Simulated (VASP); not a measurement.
# CdAg (P4/mmm) in VASP: a series of runs

The runs below take CdAg through single point, with PBEsol.

Program: VASP 6.6.1. These are calculated values, not measurements. Logs are shortened: lines on timing, memory, paths and dates and some standing lists are left out, and cuts for length are marked.

### 1 The cell of the first run

It takes space group P4/mmm (No. 123, tetragonal). The conventional cell has a = 3.163 Å, b = 3.163 Å, c = 3.497 Å, α = 90.00°, β = 90.00°, γ = 90.00°. Cd (site symmetry 4/mmm) has 8 Ag at 2.84 Å and 4 Cd at 3.16 Å as nearest neighbours. Ag (site symmetry 4/mmm) has 8 Cd at 2.84 Å and 4 Ag at 3.16 Å as nearest neighbours.

### 2 Single point, PBEsol (strain -0.050 along x and y, +0.050 along z, atoms carried along)

The input, INCAR:

```
PREC = Accurate
ENCUT = 520
EDIFF = 1E-6
ISMEAR = 0
SIGMA = 0.15
LREAL = F
LASPH = T
NELM = 60
ALGO = Fast
ISIF = 2
LWAVE = F
LCHARG = T
GGA = PS
LELF = T
LVHAR = T
NBANDS = 18
```

The input, KPOINTS:

```
regular mesh
0
Gamma
  14 14 14
```

The input, POSCAR:

```
CdAg
1.0
    3.1635000000      0.0000000000      0.0000000000
    0.0000000000      3.1635000000      0.0000000000
    0.0000000000      0.0000000000      3.4965000000
Cd Ag
1 1
Direct
    0.5000000000      0.5000000000      0.5000000000
    0.0000000000      0.0000000000      0.0000000000
```

Potentials or basis: VASP PAW PBE potentials, release 64 (Cd, Ag).

Run with:

```sh
cat potpaw_PBE.64/Cd/POTCAR potpaw_PBE.64/Ag/POTCAR > POTCAR
mpirun -np 1 vasp_std > vasp.out
```

OUTCAR:

```text
PREC = Accurate
   ENCUT = 520
   EDIFF = 1E-6
   ISMEAR = 0
   LREAL = F
   LASPH = T
   NELM = 60
   ISIF = 2
   GGA = PS

 ion  position               nearest neighbor table
   1  0.500  0.500  0.500-   2 2.84   2 2.84   2 2.84   2 2.84   2 2.84   2 2.84   2 2.84   2 2.84

   2  0.000  0.000  0.000-   1 2.84   1 2.84   1 2.84   1 2.84   1 2.84   1 2.84   1 2.84   1 2.84

  LATTYP: Found a simple tetragonal cell.
 ALAT       =     3.1635000000
 C/A-ratio  =     1.1052631579

  Lattice vectors:

 A1 = (   3.1635000000,   0.0000000000,   0.0000000000)
 A2 = (   0.0000000000,   3.1635000000,   0.0000000000)
 A3 = (   0.0000000000,   0.0000000000,   3.4965000000)

Analysis of symmetry for initial positions (statically):
=====================================================================
 Subroutine PRICEL returns:
 Original cell was already a primitive cell.

 Routine SETGRP: Setting up the symmetry group for a
 simple tetragonal supercell.

 Subroutine GETGRP returns: Found 16 space group operations
 (whereof 16 operations were pure point group operations)
 out of a pool of 16 trial point group operations.

The static configuration has the point symmetry D_4h.

Analysis of symmetry for dynamics (positions and initial velocities):
=====================================================================
 Subroutine PRICEL returns:
 Original cell was already a primitive cell.

 Routine SETGRP: Setting up the symmetry group for a
 simple tetragonal supercell.

 Subroutine GETGRP returns: Found 16 space group operations
 (whereof 16 operations were pure point group operations)
 out of a pool of 16 trial point group operations.

The dynamic configuration has the point symmetry D_4h.

 Subroutine INISYM returns: Found 16 space group operations
 (whereof 16 operations are pure point group operations),
 and found     1 'primitive' translations

----------------------------------------------------------------------------------------

                                     Primitive cell

  volume of cell :      34.9920

  direct lattice vectors                    reciprocal lattice vectors
     3.163500000  0.000000000  0.000000000     0.316105579  0.000000000  0.000000000
     0.000000000  3.163500000  0.000000000     0.000000000  0.316105579  0.000000000
     0.000000000  0.000000000  3.496500000     0.000000000  0.000000000  0.286000286

  length of vectors
     3.163500000  3.163500000  3.496500000     0.316105579  0.316105579  0.286000286

  position of ions in fractional coordinates (direct lattice)
[... 75 lines left out ...]
   LSORBIT =      F    spin-orbit coupling
   LASPH  =      T    aspherical Exc in radial PAW
   ENCUT  =  520.0 eV  38.22 Ry    6.18 a.u.   5.88  5.88  6.50*2*pi/ulx,y,z
   NELM   =     60;   NELMIN=  2; NELMDL= -5     # of ELM steps
   EDIFF  = 0.1E-05   stopping-criterion for ELM
   LREAL  =      F    real-space projection
   EDIFFG = 0.1E-04   stopping-criterion for IOM
   NSW    =      0    number of steps for IOM
   IBRION =     -1    ionic relax: 0-MD 1-quasi-New 2-CG
   NFREE  =      0    steps in history (QN), initial steepest desc. (CG)
   ISIF   =      2    stress and relaxation
   ISYM   =      2    0-nonsym 1-usesym 2-fastsym
   POTIM  = 0.5000    time-step for ionic-motion
   TEBEG  =    0.0;   TEEND  =   0.0 temperature during run
   PSTRESS=    0.0 pullay stress
   NELECT =      23.0000    total number of electrons
   NUPDOWN=      -1.0000    fix difference up-down
   EMIN   =  10.00;   EMAX   =-10.00  energy-range for DOS
   EFERMI =   0.00;   METHOD = LEGACY
   ISMEAR =     0;   SIGMA  =   0.15  broadening in eV -4-tet -1-fermi 0-gaus
   EFERMI_NEDOS =   21; number of points for ismear=-14 and -15
   IALGO  =     68    algorithm
   IMIX   =      4    mixing-type and parameters
     AMIX     =   0.40;   BMIX     =  1.00
     AMIX_MAG =   1.60;   BMIX_MAG =  1.00
  volume/ion in A,a.u.               =      17.50       118.07
  Fermi-wavevector in a.u.,A,eV,Ry     =   1.423402  2.689841 27.566417  2.026075
  Thomas-Fermi vector in A             =   2.544004
   LORBIT       =      0    0 simple, 1 ext, 2 COOP (PROOUT), +10 PAW based schemes
   GGA     = PS    functional components
   LHFCALC =     F    Hartree Fock is set to
   AEXX    =    0.0000 exact exchange contribution
   IVDW    =     0    specifies the selected vdW correction
   LEPSILON=     F    determine dielectric tensor
   LRPA    =     F    only Hartree local field effects (RPA)
 non-spin polarized calculation
 RMM-DIIS sequential band-by-band and
 Gauss-broadening in eV      SIGMA  =   0.15
  energy-cutoff  :      520.00
  volume of cell :       34.99
 maximum number of plane-waves:       972
 NGX is ok and might be reduce to    24
   NGX = 11   NGY = 11   NGZ = 13

 number of electron      23.0000012 magnetization

 Free energy of the ion-electron system (eV)
  ---------------------------------------------------
  ext. energy  EPLUGINS =         0.00000000
  ---------------------------------------------------
  free energy    TOTEN  =        -4.64060803 eV

  energy without entropy =       -4.63638906  energy(sigma->0) =       -4.63849854

 E-fermi :   6.2451     XC(G=0): -12.3341

 val. band max:        6.2350738652   @ k =   0.3571   0.2143   0.0714
 cond. band min:       6.2711088929   @ k =   0.2143   0.0714   0.2857
 fundamental gap:      0.0360350276
 Fermi energy:         6.2451391432

 k-point     1 :       0.0000    0.0000    0.0000
  band No.  band energies     occupation
      1      -3.4200      2.00000
      2      -3.3490      2.00000
      3      -2.9999      2.00000
      4      -2.5826      2.00000
      5      -2.5826      2.00000
      6      -2.4066      2.00000
[... 481 lines left out ...]
      5      -2.6485      2.00000
      6      -0.2033      2.00000
[... 10 lines left out ...]
     17      18.7760      0.00000
     18      19.0715      0.00000

 [... further k-points ...]
[... 5 lines left out ...]
  --------------------------------------------------------------------------------------
  -------------------------------------------------------------------------------------
  Total        0.9403133      0.9403133      0.8636468      0.0000000      0.0000000      0.0000000
  in kB       43.0540436     43.0540436     39.5437222      0.0000000      0.0000000      0.0000000
  external PRESSURE =      41.8839365 kB  Pullay stress =       0.0000000 kB

 VOLUME and BASIS-vectors are now :
 -----------------------------------------------------------------------------
  energy-cutoff  :      520.00
  volume of cell :       34.99
      direct lattice vectors                 reciprocal lattice vectors
     3.163500000  0.000000000  0.000000000     0.316105579  0.000000000  0.000000000
     0.000000000  3.163500000  0.000000000     0.000000000  0.316105579  0.000000000
     0.000000000  0.000000000  3.496500000     0.000000000  0.000000000  0.286000286

 POSITION                                       TOTAL-FORCE (eV/Angst)
 -----------------------------------------------------------------------------------
      1.58175      1.58175      1.74825         0.000000      0.000000      0.000000
      0.00000      0.00000      0.00000         0.000000      0.000000      0.000000
 -----------------------------------------------------------------------------------
    total drift:                                0.000000      0.000000     -0.000000

  FREE ENERGIE OF THE ION-ELECTRON SYSTEM (eV)
  ---------------------------------------------------
  free  energy   TOTEN  =        -4.6406080331 eV

  energy  without entropy=       -4.6363890558  energy(sigma->0) =       -4.63849854
```

OSZICAR:

```text
N       E                     dE             d eps       ncg     rms          rms(c)
DAV:   1     0.154159352558E+03    0.15416E+03   -0.12051E+04 10504   0.125E+03
DAV:   2    -0.204153742727E+01   -0.15620E+03   -0.14985E+03 10674   0.316E+02
DAV:   3    -0.512503436445E+01   -0.30835E+01   -0.30766E+01 11684   0.515E+01
DAV:   4    -0.513325179973E+01   -0.82174E-02   -0.82168E-02 11264   0.246E+00
DAV:   5    -0.513331037313E+01   -0.58573E-04   -0.58573E-04 11074   0.220E-01    0.766E+00
RMM:   6    -0.467672015475E+01    0.45659E+00   -0.11436E+00 10379   0.884E+00    0.478E+00
RMM:   7    -0.464849347701E+01    0.28227E-01   -0.36925E-02 10565   0.161E+00    0.280E+00
RMM:   8    -0.464083269309E+01    0.76608E-02   -0.65398E-03 10791   0.819E-01    0.394E-01
RMM:   9    -0.464059592412E+01    0.23677E-03   -0.98947E-04 11039   0.339E-01    0.773E-02
RMM:  10    -0.464060590066E+01   -0.99765E-05   -0.75518E-05 11124   0.727E-02    0.289E-02
RMM:  11    -0.464060843274E+01   -0.25321E-05   -0.93881E-06 10523   0.290E-02    0.112E-02
RMM:  12    -0.464060803312E+01    0.39961E-06   -0.27757E-06  8583   0.130E-02
   1 F= -.46406080E+01 E0= -.46384985E+01  d E =-.421898E-02
```

stdout:

```text
POSCAR found type information on POSCAR CdAg
 POSCAR found :  2 types and       2 ions
 scaLAPACK will be used
 -----------------------------------------------------------------------------
|                                                                             |
|                                                                             |
|     You enforced a specific xc type in the INCAR file but a different       |
|     I HOPE YOU KNOW WHAT YOU ARE DOING!                                     |
|                                                                             |
 -----------------------------------------------------------------------------

 LDA part: xc-table for (Slater+PW92), standard interpolation
 POSCAR, INCAR and KPOINTS ok, starting setup
 FFT: planning ... GRIDC
 FFT: planning ... GRID_SOFT
 FFT: planning ... GRID
 WAVECAR not read
 entering main loop
```

Run time: 60 s. Hardware: 1 thread of Intel Xeon Platinum 8488C (Sapphire Rapids), shared host; peak memory 0.29 GiB.

What came out:

* Free energy: -4.6406 eV
* Pressure: 4.2 GPa
* Band gap on the k mesh: none (metal or under the smearing width)

Stress tensor (GPa, compression positive):
```
4.31 0.00 0.00
0.00 4.31 0.00
0.00 0.00 3.95
```

Levels at points of the mesh, in eV from the Fermi level:
```tsv
k point	band 8	band 9	band 10	band 11	band 12	band 13	band 14	band 15	band 16	band 17
(0.00, 0.00, 0.00)	-5.27	-4.39	-4.39	-4.31	3.33	6.13	6.13	8.77	11.94	12.11
(0.50, 0.00, 0.00)	-5.39	-5.03	-4.62	-4.51	-2.58	9.47	9.65	10.20	11.10	12.01
(0.50, 0.50, 0.00)	-4.53	-4.53	-3.95	-1.25	-1.25	2.30	2.78	10.36	10.97	10.97
(0.00, 0.00, 0.50)	-5.52	-5.00	-5.00	-4.45	-3.54	11.06	11.06	11.52	11.52	12.22
(0.50, 0.00, 0.50)	-4.49	-4.41	-4.18	-1.90	-1.70	1.38	1.81	12.52	12.65	12.75
(0.50, 0.50, 0.50)	-5.99	-4.24	-3.94	2.73	4.17	4.17	4.20	4.20	4.60	4.81
```

Caveat: the PAW data sets were made with another functional, which shifts forces and pressure a little.

### 3 Single point, PBEsol (strain +0.000 along x and y, -0.050 along z, atoms carried along)

The input, INCAR:

```
SYSTEM = CdAg
PREC = Accurate ; ENCUT = 520
EDIFF = 1E-6 ; ISMEAR = 0
SIGMA = 0.15 ; LREAL = .FALSE.
LASPH = .TRUE. ; NELM = 100
ALGO = Fast ; ISIF = 2
LWAVE = .FALSE. ; LCHARG = .FALSE.
GGA = PS ; NBANDS = 18
```

The input, KPOINTS:

```
regular mesh
0
G
  14 14 14
  0 0 0
```

The input, POSCAR:

```
CdAg
1.0
    3.3300000000      0.0000000000      0.0000000000
    0.0000000000      3.3300000000      0.0000000000
    0.0000000000      0.0000000000      3.1635000000
Cd Ag
1 1
Direct
    0.5000000000      0.5000000000      0.5000000000
    0.0000000000      0.0000000000      0.0000000000
```

Potentials or basis: VASP PAW PBE potentials, release 64 (Cd, Ag).

Run with:

```sh
cat potpaw_PBE.64/Cd/POTCAR potpaw_PBE.64/Ag/POTCAR > POTCAR
mpirun -np 1 vasp_std > vasp.out
```

OUTCAR:

```text
SYSTEM = CdAg
   PREC = Accurate
   ENCUT = 520
   EDIFF = 1E-6
   ISMEAR = 0
   LREAL = .FALSE.
   LASPH = .TRUE.
   NELM = 100
   ISIF = 2
   GGA = PS

 ion  position               nearest neighbor table
   1  0.500  0.500  0.500-   2 2.84   2 2.84   2 2.84   2 2.84   2 2.84   2 2.84   2 2.84   2 2.84

   2  0.000  0.000  0.000-   1 2.84   1 2.84   1 2.84   1 2.84   1 2.84   1 2.84   1 2.84   1 2.84

  LATTYP: Found a simple tetragonal cell.
 ALAT       =     3.3300000000
 C/A-ratio  =     0.9500000000

  Lattice vectors:

 A1 = (   3.3300000000,   0.0000000000,   0.0000000000)
 A2 = (   0.0000000000,   3.3300000000,   0.0000000000)
 A3 = (   0.0000000000,   0.0000000000,   3.1635000000)

Analysis of symmetry for initial positions (statically):
=====================================================================
 Subroutine PRICEL returns:
 Original cell was already a primitive cell.

 Routine SETGRP: Setting up the symmetry group for a
 simple tetragonal supercell.

 Subroutine GETGRP returns: Found 16 space group operations
 (whereof 16 operations were pure point group operations)
 out of a pool of 16 trial point group operations.

The static configuration has the point symmetry D_4h.

Analysis of symmetry for dynamics (positions and initial velocities):
=====================================================================
[... 158 lines left out ...]

  energy without entropy =       -4.63427618  energy(sigma->0) =       -4.63686051

 E-fermi :   6.2253     XC(G=0): -12.3200

 val. band max:        6.2252833295   @ k =   0.5000   0.2143   0.5000
 cond. band min:       6.2322043653   @ k =   0.4286   0.2143   0.3571
 fundamental gap:      0.0069210358
 Fermi energy:         6.2253201766

 k-point     1 :       0.0000    0.0000    0.0000
  band No.  band energies     occupation
      1      -3.4141      2.00000
      2      -3.3531      2.00000
      3      -3.0125      2.00000
      4      -2.6284      2.00000
      5      -2.5197      2.00000
      6      -2.5197      2.00000
[... 481 lines left out ...]
      5      -2.5371      2.00000
      6      -0.4433      2.00000
[... 10 lines left out ...]
     17      20.3386      0.00000
     18      21.0792      0.00000

 [... further k-points ...]
[... 5 lines left out ...]
  --------------------------------------------------------------------------------------
  -------------------------------------------------------------------------------------
  Total        0.7844067      0.7844067      0.9830811      0.0000000      0.0000000      0.0000000
  in kB       35.8257728     35.8257728     44.8997206      0.0000000      0.0000000      0.0000000
  external PRESSURE =      38.8504221 kB  Pullay stress =       0.0000000 kB

 VOLUME and BASIS-vectors are now :
 -----------------------------------------------------------------------------
  energy-cutoff  :      520.00
  volume of cell :       35.08
      direct lattice vectors                 reciprocal lattice vectors
     3.330000000  0.000000000  0.000000000     0.300300300  0.000000000  0.000000000
     0.000000000  3.330000000  0.000000000     0.000000000  0.300300300  0.000000000
     0.000000000  0.000000000  3.163500000     0.000000000  0.000000000  0.316105579

 POSITION                                       TOTAL-FORCE (eV/Angst)
 -----------------------------------------------------------------------------------
      1.66500      1.66500      1.58175         0.000000      0.000000      0.000000
      0.00000      0.00000      0.00000         0.000000      0.000000      0.000000
 -----------------------------------------------------------------------------------
    total drift:                                0.000000      0.000000      0.000000

  FREE ENERGIE OF THE ION-ELECTRON SYSTEM (eV)
  ---------------------------------------------------
  free  energy   TOTEN  =        -4.6394448496 eV

  energy  without entropy=       -4.6342761802  energy(sigma->0) =       -4.63686051
```

OSZICAR:

```text
N       E                     dE             d eps       ncg     rms          rms(c)
DAV:   1     0.155161761187E+03    0.15516E+03   -0.11940E+04 10440   0.125E+03
DAV:   2    -0.197274887716E+01   -0.15713E+03   -0.15091E+03 10698   0.316E+02
DAV:   3    -0.512311141937E+01   -0.31504E+01   -0.31434E+01 11810   0.521E+01
DAV:   4    -0.513158436747E+01   -0.84729E-02   -0.84721E-02 11118   0.249E+00
DAV:   5    -0.513164467556E+01   -0.60308E-04   -0.60307E-04 11238   0.222E-01    0.761E+00
RMM:   6    -0.467531466156E+01    0.45633E+00   -0.11510E+00 10386   0.885E+00    0.475E+00
RMM:   7    -0.464738536484E+01    0.27929E-01   -0.36793E-02 10552   0.161E+00    0.279E+00
RMM:   8    -0.463967834421E+01    0.77070E-02   -0.64146E-03 10748   0.809E-01    0.421E-01
RMM:   9    -0.463943161418E+01    0.24673E-03   -0.98857E-04 11061   0.342E-01    0.773E-02
RMM:  10    -0.463944277889E+01   -0.11165E-04   -0.74643E-05 11117   0.726E-02    0.292E-02
RMM:  11    -0.463944524613E+01   -0.24672E-05   -0.95980E-06 10434   0.302E-02    0.110E-02
RMM:  12    -0.463944484956E+01    0.39657E-06   -0.28352E-06  8614   0.133E-02
   1 F= -.46394448E+01 E0= -.46368605E+01  d E =-.516867E-02
```

stdout:

```text
POSCAR found type information on POSCAR CdAg
 POSCAR found :  2 types and       2 ions
 scaLAPACK will be used
 -----------------------------------------------------------------------------
|                                                                             |
|                                                                             |
|     You enforced a specific xc type in the INCAR file but a different       |
|     I HOPE YOU KNOW WHAT YOU ARE DOING!                                     |
|                                                                             |
 -----------------------------------------------------------------------------

 LDA part: xc-table for (Slater+PW92), standard interpolation
 POSCAR, INCAR and KPOINTS ok, starting setup
 FFT: planning ... GRIDC
 FFT: planning ... GRID_SOFT
 FFT: planning ... GRID
 WAVECAR not read
 entering main loop
```

Run time: 76 s. Hardware: 1 thread of Intel Xeon Platinum 8488C (Sapphire Rapids), shared host; peak memory 0.3 GiB.

What came out:

```
Free energy            : -4.6394 eV
Pressure               : 3.9 GPa
Band gap on the k mesh : none (metal or under the smearing width)
```

Caveat: the PAW data sets were made with another functional, which shifts forces and pressure a little.

(Continued in part 2 of 2.)
